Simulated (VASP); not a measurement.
# Os4Ru3 in VASP: further runs, part 3 of 3

VASP 6.6.1. The steps go on from the part before.

## Step 5: Work function, PW91

The input, INCAR:

```
ALGO = Fast
DIPOL = 0.5 0.5 0.500
EDIFF = 1E-6
ENCUT = 520
GGA = 91
IDIPOL = 3
ISIF = 2
ISMEAR = -1
LASPH = True
LCHARG = True
LDIPOL = True
LELF = True
LREAL = False
LVACPOTAV = True
LVHAR = True
LWAVE = False
NELM = 60
PREC = Accurate
SIGMA = 0.05
```

The input, KPOINTS:

```
k-points
0
Gamma
  8 8 1
```

The input, POSCAR:

```
Os4Ru3
1.0
    2.7270104592      0.0000000000      0.0000000000
   -1.3635052296      2.3616603341      0.0000000000
    0.0000000000      0.0000000000     27.9009601800
Os Ru
4 3
Direct
    0.6666666700      0.3333333400      0.2688079533
    0.6666666700      0.3333333400      0.4229359844
    0.6666666700      0.3333333400      0.5770640156
    0.6666666700      0.3333333400      0.7311920467
    0.3333333300      0.6666666600      0.3458719688
    0.3333333300      0.6666666600      0.5000000000
    0.3333333300      0.6666666600      0.6541280312
```

Potentials or basis: VASP PAW PBE potentials, release 64 (Os, Ru_pv).

Command:

```
$ cat potpaw_PBE.64/Os/POTCAR potpaw_PBE.64/Ru_pv/POTCAR > POTCAR
$ mpirun -np 1 vasp_std > vasp.out
```

OUTCAR:

```text
EDIFF = 1E-6
   ENCUT = 520
   GGA = 91
   ISIF = 2
   ISMEAR = -1
   LASPH = True
   LREAL = False
   NELM = 60
   PREC = Accurate

 ion  position               nearest neighbor table
   1  0.667  0.333  0.269-   5 2.66   5 2.66   5 2.66
   2  0.667  0.333  0.423-   5 2.66   6 2.66   5 2.66   6 2.66   5 2.66   6 2.66
   3  0.667  0.333  0.577-   6 2.66   7 2.66   6 2.66   7 2.66   6 2.66   7 2.66
   4  0.667  0.333  0.731-   7 2.66   7 2.66   7 2.66
   5  0.333  0.667  0.346-   1 2.66   1 2.66   2 2.66   2 2.66   1 2.66   2 2.66
   6  0.333  0.667  0.500-   2 2.66   3 2.66   2 2.66   3 2.66   2 2.66   3 2.66
   7  0.333  0.667  0.654-   4 2.66   4 2.66   3 2.66   3 2.66   4 2.66   3 2.66

  LATTYP: Found a hexagonal cell.
 ALAT       =     2.7270104592
 C/A-ratio  =    10.2313359620

  Lattice vectors:

 A1 = (   2.7270104592,   0.0000000000,   0.0000000000)
 A2 = (  -1.3635052296,   2.3616603341,   0.0000000000)
 A3 = (   0.0000000000,   0.0000000000,  27.9009601800)

Analysis of symmetry for initial positions (statically):
[... 179 lines left out ...]
  band No.  band energies     occupation
      1     -39.8440      2.00000
      2     -39.8430      2.00000
      3     -39.7580      2.00000
      4     -39.3803      2.00000
      5     -39.3803      2.00000
      6     -39.3803      2.00000
[... 459 lines left out ...]
     43       5.0421      0.00000
     44       5.1251      0.00000

------------------------ aborting loop because EDIFF is reached ----------------------------------------

  FORCE on cell =-STRESS in cart. coord.  units (eV):
  Direction    XX          YY          ZZ          XY          YZ          ZX
  --------------------------------------------------------------------------------------
  -------------------------------------------------------------------------------------
  Total       -0.9945358     -0.9945358      0.7793430      0.0000000      0.0000000      0.0000000
  in kB       -8.8676311     -8.8676311      6.9488964      0.0000000      0.0000000      0.0000000
  external PRESSURE =      -3.5954553 kB  Pullay stress =       0.0000000 kB

 VOLUME and BASIS-vectors are now :
 -----------------------------------------------------------------------------
  energy-cutoff  :      520.00
  volume of cell :      179.69
      direct lattice vectors                 reciprocal lattice vectors
     2.727010459  0.000000000  0.000000000     0.366701931  0.211715458  0.000000000
    -1.363505230  2.361660334  0.000000000     0.000000000  0.423430917  0.000000000
     0.000000000  0.000000000 27.900960180     0.000000000  0.000000000  0.035841060

 POSITION                                       TOTAL-FORCE (eV/Angst)
 -----------------------------------------------------------------------------------
      1.36351      0.78722      7.50000        -0.000000     -0.000000      0.525508
      1.36351      0.78722     11.80032        -0.000000     -0.000000     -0.147808
      1.36351      0.78722     16.10064        -0.000000     -0.000000      0.147808
      1.36351      0.78722     20.40096        -0.000000     -0.000000     -0.525508
      0.00000      1.57444      9.65016        -0.000000     -0.000000     -0.815117
      0.00000      1.57444     13.95048         0.000000     -0.000000      0.000000
      0.00000      1.57444     18.25080         0.000000      0.000000      0.815117
 -----------------------------------------------------------------------------------
    total drift:                               -0.000000      0.000041     -0.000000

  FREE ENERGIE OF THE ION-ELECTRON SYSTEM (eV)
  ---------------------------------------------------
  free  energy   TOTEN  =       -70.0728935306 eV

  energy  without entropy=      -70.0086024952  energy(sigma->0) =      -70.04074801

 vacuum level on the upper side and lower side of the slab         8.789         8.789
```

OSZICAR:

```text
N       E                     dE             d eps       ncg     rms          rms(c)
DAV:   1     0.715601481896E+03    0.71560E+03   -0.41472E+04  1064   0.159E+03
DAV:   2    -0.243915891158E+02   -0.73999E+03   -0.71737E+03   940   0.520E+02
DAV:   3    -0.723988271847E+02   -0.48007E+02   -0.45209E+02  1208   0.109E+02
DAV:   4    -0.751974812685E+02   -0.27987E+01   -0.26875E+01  1124   0.219E+01
[... 26 lines left out ...]
RMM:  31    -0.700728877792E+02   -0.62341E-05   -0.26904E-05   476   0.288E-03    0.159E-03
RMM:  32    -0.700728900759E+02   -0.22967E-05   -0.19115E-05   430   0.232E-03    0.501E-04
RMM:  33    -0.700728916846E+02   -0.16087E-05   -0.14452E-05   369   0.197E-03    0.475E-04
RMM:  34    -0.700728927426E+02   -0.10580E-05   -0.10231E-05   275   0.166E-03    0.489E-04
RMM:  35    -0.700728935306E+02   -0.78793E-06   -0.79662E-06   241   0.149E-03
   1 F= -.70072894E+02 E0= -.70040748E+02  d E =-.642910E-01
```

Wall time 2 min (1 thread of AMD EPYC 9R45 (Zen 5), shared host); peak memory 0.28 GiB.

Results:

```yaml
Free_energy: -70.0729 eV
Largest_force: 0.815 eV/Å
Band_gap_on_the_k_mesh: none (metal or under the smearing width)
Work_function_of_the_upper_face: 5.46 eV
Work_function_of_the_lower_face: 5.46 eV
```

Forces on the atoms (eV/Å):
```
Os   0.000  0.000  0.526
Os   0.000  0.000 -0.148
Os   0.000  0.000  0.148
Os   0.000  0.000 -0.526
Ru   0.000  0.000 -0.815
Ru   0.000  0.000  0.000
Ru   0.000  0.000  0.815
```

Caveat: the PAW data sets were made with another functional, which shifts forces and pressure a little. The run has no spin-orbit coupling, so splittings on Os are missing.

## Step 6: Summary

```tsv
level	gap on the mesh (eV)	largest force (eV/Å)	work function (eV)
RPBE	none	0.81	5.26
revPBE	none	0.81	5.28
BLYP	none	0.82	5.07
PW91	none	0.82	5.46
```

Alike in all rows: task work function; potentials or basis VASP PAW PBE potentials, release 64 (Os, Ru_pv); no spin polarisation; cell as given; k mesh 8 × 8 × 1; cutoff (eV) 520; smearing fermi-dirac 0.05 eV.

Every run on the cell as given and a fine mesh finds a metal.

Caveats: the PAW data sets were made with another functional, which shifts forces and pressure a little.

Total energies depend on the potentials used, so only differences within one code and one set of settings carry meaning.
